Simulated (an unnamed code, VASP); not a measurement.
# Sn in two plane-wave programs, part 2 of 4

Aim: how closely do two programs agree when they are given the same cell, functional and k mesh? Of the first pair: The structure shown is the start of the unnamed-code relaxation below; VASP solves that cell, so the two are compared at the walk's first step.

VASP 6.6.1 and the unnamed code.

So far: The structure; the unnamed code: relaxation, LDA.

### Step 3. VASP: single point, LDA, start cell, pair 1

Level of this step: LDA; plane waves and PAW (Sn_d) (VASP).

The same cell, functional (in two slightly different forms), mesh and smearing now go to VASP, with its own data sets.

Lines of VASP's logs that name or quote its potential files are left out.

File INCAR:

```
SYSTEM = Sn
PREC = Accurate
ENCUT = 400
EDIFF = 1E-06
NELM = 120
ISMEAR = 0
SIGMA = 0.015
LREAL = .FALSE.
ALGO = Normal
GGA = PW92
NBANDS = 20
LORBIT = 11
LWAVE = .FALSE.
LCHARG = .FALSE.
ISIF = 2
ISYM = 2
LASPH = .TRUE.
GGA_COMPAT = .FALSE.
KPAR = 2
```

File POSCAR:

```
Sn
1.0
    0.0496930000      3.2834510000      3.2046770000
    3.2834510000      0.0496930000      3.2046770000
    3.3331440000      3.3331440000      0.0000000000
Sn
2
Direct
    0.5017020436      0.5017020436      0.4982424532
    0.7482978784      0.7482978784      0.7517576248
```

File KPOINTS:

```
Points of the shifted mesh
1728
Reciprocal
 0.0416666667  0.0416666667  0.0416666667 1
 0.0416666667  0.0416666667  0.1250000000 1
 0.0416666667  0.0416666667  0.2083333333 1
 0.0416666667  0.0416666667  0.2916666667 1
 0.0416666667  0.0416666667  0.3750000000 1
 0.0416666667  0.0416666667  0.4583333333 1
 0.0416666667  0.0416666667  0.5416666667 1
 0.0416666667  0.0416666667  0.6250000000 1
 0.0416666667  0.0416666667  0.7083333333 1
 0.0416666667  0.0416666667  0.7916666667 1
 0.0416666667  0.0416666667  0.8750000000 1
 0.0416666667  0.0416666667  0.9583333333 1
 0.0416666667  0.1250000000  0.0416666667 1
 0.0416666667  0.1250000000  0.1250000000 1
 0.0416666667  0.1250000000  0.2083333333 1
 0.0416666667  0.1250000000  0.2916666667 1
 0.0416666667  0.1250000000  0.3750000000 1
 0.0416666667  0.1250000000  0.4583333333 1
 0.0416666667  0.1250000000  0.5416666667 1
 0.0416666667  0.1250000000  0.6250000000 1
 0.0416666667  0.1250000000  0.7083333333 1
 0.0416666667  0.1250000000  0.7916666667 1
 0.0416666667  0.1250000000  0.8750000000 1
 0.0416666667  0.1250000000  0.9583333333 1
 0.0416666667  0.2083333333  0.0416666667 1
 0.0416666667  0.2083333333  0.1250000000 1
 0.0416666667  0.2083333333  0.2083333333 1
 0.0416666667  0.2083333333  0.2916666667 1
 0.0416666667  0.2083333333  0.3750000000 1
 0.0416666667  0.2083333333  0.4583333333 1
 0.0416666667  0.2083333333  0.5416666667 1
 0.0416666667  0.2083333333  0.6250000000 1
 0.0416666667  0.2083333333  0.7083333333 1
 0.0416666667  0.2083333333  0.7916666667 1
 0.0416666667  0.2083333333  0.8750000000 1
 0.0416666667  0.2083333333  0.9583333333 1
 0.0416666667  0.2916666667  0.0416666667 1
 0.0416666667  0.2916666667  0.1250000000 1
 0.0416666667  0.2916666667  0.2083333333 1
 0.0416666667  0.2916666667  0.2916666667 1
 0.0416666667  0.2916666667  0.3750000000 1
 0.0416666667  0.2916666667  0.4583333333 1
 0.0416666667  0.2916666667  0.5416666667 1
 0.0416666667  0.2916666667  0.6250000000 1
 0.0416666667  0.2916666667  0.7083333333 1
 0.0416666667  0.2916666667  0.7916666667 1
 0.0416666667  0.2916666667  0.8750000000 1
 0.0416666667  0.2916666667  0.9583333333 1
 0.0416666667  0.3750000000  0.0416666667 1
 0.0416666667  0.3750000000  0.1250000000 1
 0.0416666667  0.3750000000  0.2083333333 1
 0.0416666667  0.3750000000  0.2916666667 1
 0.0416666667  0.3750000000  0.3750000000 1
 0.0416666667  0.3750000000  0.4583333333 1
 0.0416666667  0.3750000000  0.5416666667 1
 0.0416666667  0.3750000000  0.6250000000 1
 0.0416666667  0.3750000000  0.7083333333 1
 0.0416666667  0.3750000000  0.7916666667 1
 0.0416666667  0.3750000000  0.8750000000 1
 0.0416666667  0.3750000000  0.9583333333 1
 0.0416666667  0.4583333333  0.0416666667 1
 0.0416666667  0.4583333333  0.1250000000 1
 0.0416666667  0.4583333333  0.2083333333 1
 0.0416666667  0.4583333333  0.2916666667 1
 0.0416666667  0.4583333333  0.3750000000 1
 0.0416666667  0.4583333333  0.4583333333 1
 0.0416666667  0.4583333333  0.5416666667 1
 0.0416666667  0.4583333333  0.6250000000 1
 0.0416666667  0.4583333333  0.7083333333 1
 0.0416666667  0.4583333333  0.7916666667 1
 0.0416666667  0.4583333333  0.8750000000 1
 0.0416666667  0.4583333333  0.9583333333 1
 0.0416666667  0.5416666667  0.0416666667 1
 0.0416666667  0.5416666667  0.1250000000 1
 0.0416666667  0.5416666667  0.2083333333 1
 0.0416666667  0.5416666667  0.2916666667 1
 0.0416666667  0.5416666667  0.3750000000 1
 0.0416666667  0.5416666667  0.4583333333 1
 0.0416666667  0.5416666667  0.5416666667 1
 0.0416666667  0.5416666667  0.6250000000 1
 0.0416666667  0.5416666667  0.7083333333 1
 0.0416666667  0.5416666667  0.7916666667 1
 0.0416666667  0.5416666667  0.8750000000 1
 0.0416666667  0.5416666667  0.9583333333 1
 0.0416666667  0.6250000000  0.0416666667 1
 0.0416666667  0.6250000000  0.1250000000 1
 0.0416666667  0.6250000000  0.2083333333 1
 0.0416666667  0.6250000000  0.2916666667 1
 0.0416666667  0.6250000000  0.3750000000 1
 0.0416666667  0.6250000000  0.4583333333 1
 0.0416666667  0.6250000000  0.5416666667 1
 0.0416666667  0.6250000000  0.6250000000 1
 0.0416666667  0.6250000000  0.7083333333 1
 0.0416666667  0.6250000000  0.7916666667 1
 0.0416666667  0.6250000000  0.8750000000 1
 0.0416666667  0.6250000000  0.9583333333 1
 0.0416666667  0.7083333333  0.0416666667 1
 0.0416666667  0.7083333333  0.1250000000 1
 0.0416666667  0.7083333333  0.2083333333 1
 0.0416666667  0.7083333333  0.2916666667 1
 0.0416666667  0.7083333333  0.3750000000 1
 0.0416666667  0.7083333333  0.4583333333 1
 0.0416666667  0.7083333333  0.5416666667 1
 0.0416666667  0.7083333333  0.6250000000 1
 0.0416666667  0.7083333333  0.7083333333 1
 0.0416666667  0.7083333333  0.7916666667 1
 0.0416666667  0.7083333333  0.8750000000 1
 0.0416666667  0.7083333333  0.9583333333 1
 0.0416666667  0.7916666667  0.0416666667 1
 0.0416666667  0.7916666667  0.1250000000 1
 0.0416666667  0.7916666667  0.2083333333 1
 0.0416666667  0.7916666667  0.2916666667 1
[... 1390 lines left out ...]
 0.8750000000  0.4583333333  0.1250000000 1
 0.8750000000  0.4583333333  0.2083333333 1
 0.8750000000  0.4583333333  0.2916666667 1
 0.8750000000  0.4583333333  0.3750000000 1
 0.8750000000  0.4583333333  0.4583333333 1
 0.8750000000  0.4583333333  0.5416666667 1
 0.8750000000  0.4583333333  0.6250000000 1
 0.8750000000  0.4583333333  0.7083333333 1
 0.8750000000  0.4583333333  0.7916666667 1
 0.8750000000  0.4583333333  0.8750000000 1
 0.8750000000  0.4583333333  0.9583333333 1
 0.8750000000  0.5416666667  0.0416666667 1
 0.8750000000  0.5416666667  0.1250000000 1
 0.8750000000  0.5416666667  0.2083333333 1
 0.8750000000  0.5416666667  0.2916666667 1
 0.8750000000  0.5416666667  0.3750000000 1
 0.8750000000  0.5416666667  0.4583333333 1
 0.8750000000  0.5416666667  0.5416666667 1
 0.8750000000  0.5416666667  0.6250000000 1
 0.8750000000  0.5416666667  0.7083333333 1
 0.8750000000  0.5416666667  0.7916666667 1
 0.8750000000  0.5416666667  0.8750000000 1
 0.8750000000  0.5416666667  0.9583333333 1
 0.8750000000  0.6250000000  0.0416666667 1
 0.8750000000  0.6250000000  0.1250000000 1
 0.8750000000  0.6250000000  0.2083333333 1
 0.8750000000  0.6250000000  0.2916666667 1
 0.8750000000  0.6250000000  0.3750000000 1
 0.8750000000  0.6250000000  0.4583333333 1
 0.8750000000  0.6250000000  0.5416666667 1
 0.8750000000  0.6250000000  0.6250000000 1
 0.8750000000  0.6250000000  0.7083333333 1
 0.8750000000  0.6250000000  0.7916666667 1
 0.8750000000  0.6250000000  0.8750000000 1
 0.8750000000  0.6250000000  0.9583333333 1
 0.8750000000  0.7083333333  0.0416666667 1
 0.8750000000  0.7083333333  0.1250000000 1
 0.8750000000  0.7083333333  0.2083333333 1
 0.8750000000  0.7083333333  0.2916666667 1
 0.8750000000  0.7083333333  0.3750000000 1
 0.8750000000  0.7083333333  0.4583333333 1
 0.8750000000  0.7083333333  0.5416666667 1
 0.8750000000  0.7083333333  0.6250000000 1
 0.8750000000  0.7083333333  0.7083333333 1
 0.8750000000  0.7083333333  0.7916666667 1
 0.8750000000  0.7083333333  0.8750000000 1
 0.8750000000  0.7083333333  0.9583333333 1
 0.8750000000  0.7916666667  0.0416666667 1
 0.8750000000  0.7916666667  0.1250000000 1
 0.8750000000  0.7916666667  0.2083333333 1
 0.8750000000  0.7916666667  0.2916666667 1
 0.8750000000  0.7916666667  0.3750000000 1
 0.8750000000  0.7916666667  0.4583333333 1
 0.8750000000  0.7916666667  0.5416666667 1
 0.8750000000  0.7916666667  0.6250000000 1
 0.8750000000  0.7916666667  0.7083333333 1
 0.8750000000  0.7916666667  0.7916666667 1
 0.8750000000  0.7916666667  0.8750000000 1
 0.8750000000  0.7916666667  0.9583333333 1
 0.8750000000  0.8750000000  0.0416666667 1
 0.8750000000  0.8750000000  0.1250000000 1
 0.8750000000  0.8750000000  0.2083333333 1
 0.8750000000  0.8750000000  0.2916666667 1
 0.8750000000  0.8750000000  0.3750000000 1
 0.8750000000  0.8750000000  0.4583333333 1
 0.8750000000  0.8750000000  0.5416666667 1
 0.8750000000  0.8750000000  0.6250000000 1
 0.8750000000  0.8750000000  0.7083333333 1
 0.8750000000  0.8750000000  0.7916666667 1
 0.8750000000  0.8750000000  0.8750000000 1
 0.8750000000  0.8750000000  0.9583333333 1
 0.8750000000  0.9583333333  0.0416666667 1
 0.8750000000  0.9583333333  0.1250000000 1
 0.8750000000  0.9583333333  0.2083333333 1
 0.8750000000  0.9583333333  0.2916666667 1
 0.8750000000  0.9583333333  0.3750000000 1
 0.8750000000  0.9583333333  0.4583333333 1
 0.8750000000  0.9583333333  0.5416666667 1
 0.8750000000  0.9583333333  0.6250000000 1
 0.8750000000  0.9583333333  0.7083333333 1
 0.8750000000  0.9583333333  0.7916666667 1
 0.8750000000  0.9583333333  0.8750000000 1
 0.8750000000  0.9583333333  0.9583333333 1
 0.9583333333  0.0416666667  0.0416666667 1
 0.9583333333  0.0416666667  0.1250000000 1
 0.9583333333  0.0416666667  0.2083333333 1
 0.9583333333  0.0416666667  0.2916666667 1
 0.9583333333  0.0416666667  0.3750000000 1
 0.9583333333  0.0416666667  0.4583333333 1
 0.9583333333  0.0416666667  0.5416666667 1
 0.9583333333  0.0416666667  0.6250000000 1
 0.9583333333  0.0416666667  0.7083333333 1
 0.9583333333  0.0416666667  0.7916666667 1
 0.9583333333  0.0416666667  0.8750000000 1
 0.9583333333  0.0416666667  0.9583333333 1
 0.9583333333  0.1250000000  0.0416666667 1
 0.9583333333  0.1250000000  0.1250000000 1
 0.9583333333  0.1250000000  0.2083333333 1
 0.9583333333  0.1250000000  0.2916666667 1
 0.9583333333  0.1250000000  0.3750000000 1
 0.9583333333  0.1250000000  0.4583333333 1
 0.9583333333  0.1250000000  0.5416666667 1
 0.9583333333  0.1250000000  0.6250000000 1
 0.9583333333  0.1250000000  0.7083333333 1
 0.9583333333  0.1250000000  0.7916666667 1
 0.9583333333  0.1250000000  0.8750000000 1
 0.9583333333  0.1250000000  0.9583333333 1
 0.9583333333  0.2083333333  0.0416666667 1
 0.9583333333  0.2083333333  0.1250000000 1
 0.9583333333  0.2083333333  0.2083333333 1
 0.9583333333  0.2083333333  0.2916666667 1
 0.9583333333  0.2083333333  0.3750000000 1
 0.9583333333  0.2083333333  0.4583333333 1
 0.9583333333  0.2083333333  0.5416666667 1
 0.9583333333  0.2083333333  0.6250000000 1
 0.9583333333  0.2083333333  0.7083333333 1
 0.9583333333  0.2083333333  0.7916666667 1
 0.9583333333  0.2083333333  0.8750000000 1
 0.9583333333  0.2083333333  0.9583333333 1
 0.9583333333  0.2916666667  0.0416666667 1
 0.9583333333  0.2916666667  0.1250000000 1
 0.9583333333  0.2916666667  0.2083333333 1
 0.9583333333  0.2916666667  0.2916666667 1
 0.9583333333  0.2916666667  0.3750000000 1
 0.9583333333  0.2916666667  0.4583333333 1
 0.9583333333  0.2916666667  0.5416666667 1
 0.9583333333  0.2916666667  0.6250000000 1
 0.9583333333  0.2916666667  0.7083333333 1
 0.9583333333  0.2916666667  0.7916666667 1
 0.9583333333  0.2916666667  0.8750000000 1
 0.9583333333  0.2916666667  0.9583333333 1
 0.9583333333  0.3750000000  0.0416666667 1
 0.9583333333  0.3750000000  0.1250000000 1
 0.9583333333  0.3750000000  0.2083333333 1
 0.9583333333  0.3750000000  0.2916666667 1
 0.9583333333  0.3750000000  0.3750000000 1
 0.9583333333  0.3750000000  0.4583333333 1
 0.9583333333  0.3750000000  0.5416666667 1
 0.9583333333  0.3750000000  0.6250000000 1
 0.9583333333  0.3750000000  0.7083333333 1
 0.9583333333  0.3750000000  0.7916666667 1
 0.9583333333  0.3750000000  0.8750000000 1
 0.9583333333  0.3750000000  0.9583333333 1
 0.9583333333  0.4583333333  0.0416666667 1
 0.9583333333  0.4583333333  0.1250000000 1
 0.9583333333  0.4583333333  0.2083333333 1
 0.9583333333  0.4583333333  0.2916666667 1
 0.9583333333  0.4583333333  0.3750000000 1
 0.9583333333  0.4583333333  0.4583333333 1
 0.9583333333  0.4583333333  0.5416666667 1
 0.9583333333  0.4583333333  0.6250000000 1
 0.9583333333  0.4583333333  0.7083333333 1
 0.9583333333  0.4583333333  0.7916666667 1
 0.9583333333  0.4583333333  0.8750000000 1
 0.9583333333  0.4583333333  0.9583333333 1
 0.9583333333  0.5416666667  0.0416666667 1
 0.9583333333  0.5416666667  0.1250000000 1
 0.9583333333  0.5416666667  0.2083333333 1
 0.9583333333  0.5416666667  0.2916666667 1
 0.9583333333  0.5416666667  0.3750000000 1
 0.9583333333  0.5416666667  0.4583333333 1
 0.9583333333  0.5416666667  0.5416666667 1
 0.9583333333  0.5416666667  0.6250000000 1
 0.9583333333  0.5416666667  0.7083333333 1
 0.9583333333  0.5416666667  0.7916666667 1
 0.9583333333  0.5416666667  0.8750000000 1
 0.9583333333  0.5416666667  0.9583333333 1
 0.9583333333  0.6250000000  0.0416666667 1
 0.9583333333  0.6250000000  0.1250000000 1
 0.9583333333  0.6250000000  0.2083333333 1
 0.9583333333  0.6250000000  0.2916666667 1
 0.9583333333  0.6250000000  0.3750000000 1
 0.9583333333  0.6250000000  0.4583333333 1
 0.9583333333  0.6250000000  0.5416666667 1
 0.9583333333  0.6250000000  0.6250000000 1
 0.9583333333  0.6250000000  0.7083333333 1
 0.9583333333  0.6250000000  0.7916666667 1
 0.9583333333  0.6250000000  0.8750000000 1
 0.9583333333  0.6250000000  0.9583333333 1
 0.9583333333  0.7083333333  0.0416666667 1
 0.9583333333  0.7083333333  0.1250000000 1
 0.9583333333  0.7083333333  0.2083333333 1
 0.9583333333  0.7083333333  0.2916666667 1
 0.9583333333  0.7083333333  0.3750000000 1
 0.9583333333  0.7083333333  0.4583333333 1
 0.9583333333  0.7083333333  0.5416666667 1
 0.9583333333  0.7083333333  0.6250000000 1
 0.9583333333  0.7083333333  0.7083333333 1
 0.9583333333  0.7083333333  0.7916666667 1
 0.9583333333  0.7083333333  0.8750000000 1
 0.9583333333  0.7083333333  0.9583333333 1
 0.9583333333  0.7916666667  0.0416666667 1
 0.9583333333  0.7916666667  0.1250000000 1
 0.9583333333  0.7916666667  0.2083333333 1
 0.9583333333  0.7916666667  0.2916666667 1
 0.9583333333  0.7916666667  0.3750000000 1
 0.9583333333  0.7916666667  0.4583333333 1
 0.9583333333  0.7916666667  0.5416666667 1
 0.9583333333  0.7916666667  0.6250000000 1
 0.9583333333  0.7916666667  0.7083333333 1
 0.9583333333  0.7916666667  0.7916666667 1
 0.9583333333  0.7916666667  0.8750000000 1
 0.9583333333  0.7916666667  0.9583333333 1
 0.9583333333  0.8750000000  0.0416666667 1
 0.9583333333  0.8750000000  0.1250000000 1
 0.9583333333  0.8750000000  0.2083333333 1
 0.9583333333  0.8750000000  0.2916666667 1
 0.9583333333  0.8750000000  0.3750000000 1
 0.9583333333  0.8750000000  0.4583333333 1
 0.9583333333  0.8750000000  0.5416666667 1
 0.9583333333  0.8750000000  0.6250000000 1
 0.9583333333  0.8750000000  0.7083333333 1
 0.9583333333  0.8750000000  0.7916666667 1
 0.9583333333  0.8750000000  0.8750000000 1
 0.9583333333  0.8750000000  0.9583333333 1
 0.9583333333  0.9583333333  0.0416666667 1
 0.9583333333  0.9583333333  0.1250000000 1
 0.9583333333  0.9583333333  0.2083333333 1
 0.9583333333  0.9583333333  0.2916666667 1
 0.9583333333  0.9583333333  0.3750000000 1
 0.9583333333  0.9583333333  0.4583333333 1
 0.9583333333  0.9583333333  0.5416666667 1
 0.9583333333  0.9583333333  0.6250000000 1
 0.9583333333  0.9583333333  0.7083333333 1
 0.9583333333  0.9583333333  0.7916666667 1
 0.9583333333  0.9583333333  0.8750000000 1
 0.9583333333  0.9583333333  0.9583333333 1
```

The projector-augmented-wave data sets are Sn_d (LDA family, release 64).

Launch:

```
mpirun -np 2 vasp_std
```

Output:

```text
[banner, memory and clock lines left out]
running    2 mpi-ranks, on    1 nodes
 distrk:  each k-point on    1 cores,    2 groups
 distr:  one band on    1 cores,    1 groups

 POSCAR found type information on POSCAR Sn
 POSCAR found :  1 types and       2 ions
|                                                                             |
|               ----> ADVICE to this user running VASP <----                  |
|                                                                             |
|     You enforced a specific xc type in the INCAR file but a different       |
|     [... a line on the potential file left out ...]
|     I HOPE YOU KNOW WHAT YOU ARE DOING!                                     |
|                                                                             |

 LDA part: xc-table for (Slater(with rela. corr.)+PW92), standard interpolation
 POSCAR, INCAR and KPOINTS ok, starting setup
 FFT: planning ... GRIDC
 FFT: planning ... GRID_SOFT
 FFT: planning ... GRID
 WAVECAR not read
 entering main loop
       N       E                     dE             d eps       ncg     rms          rms(c)
DAV:   1     0.209273531051E+03    0.20927E+03   -0.13270E+04 69760   0.176E+03
DAV:   2     0.131530189599E+02   -0.19612E+03   -0.19258E+03 69536   0.404E+02
DAV:   3    -0.835106431547E+01   -0.21504E+02   -0.21396E+02 79404   0.137E+02
DAV:   4    -0.902261309557E+01   -0.67155E+00   -0.67125E+00 78152   0.278E+01
DAV:   5    -0.904495455695E+01   -0.22341E-01   -0.22341E-01 92504   0.486E+00    0.324E+00
DAV:   6    -0.896211684675E+01    0.82838E-01   -0.40999E-02 85468   0.217E+00    0.182E+00
DAV:   7    -0.892128632673E+01    0.40831E-01   -0.61697E-02 71760   0.223E+00    0.146E-01
DAV:   8    -0.892182625614E+01   -0.53993E-03   -0.54327E-03 79728   0.848E-01    0.507E-02
DAV:   9    -0.892190256407E+01   -0.76308E-04   -0.19473E-04 90276   0.108E-01    0.176E-02
DAV:  10    -0.892190528538E+01   -0.27213E-05   -0.15286E-05 82156   0.417E-02    0.345E-03
DAV:  11    -0.892190553096E+01   -0.24558E-06   -0.14606E-06 61532   0.841E-03
   1 F= -.89219055E+01 E0= -.89218814E+01  d E =-.481698E-04
```

[end of part 2 of 4]

[Lines on the potential files, build, host, timing and source positions are cut from VASP's logs without a mark.]

[Logs are printed without paths, hosts, clocks, repeated set-up lines and the standing remarks that a program may print on its own settings, such as how far it seeks lower states.]

[Hosts, paths, dates, database ids (printed as entryN), source tags and the programs' standing remarks are cut or masked in the printed files.]

[VASP runs that did not converge can be left out without a line of their own.]
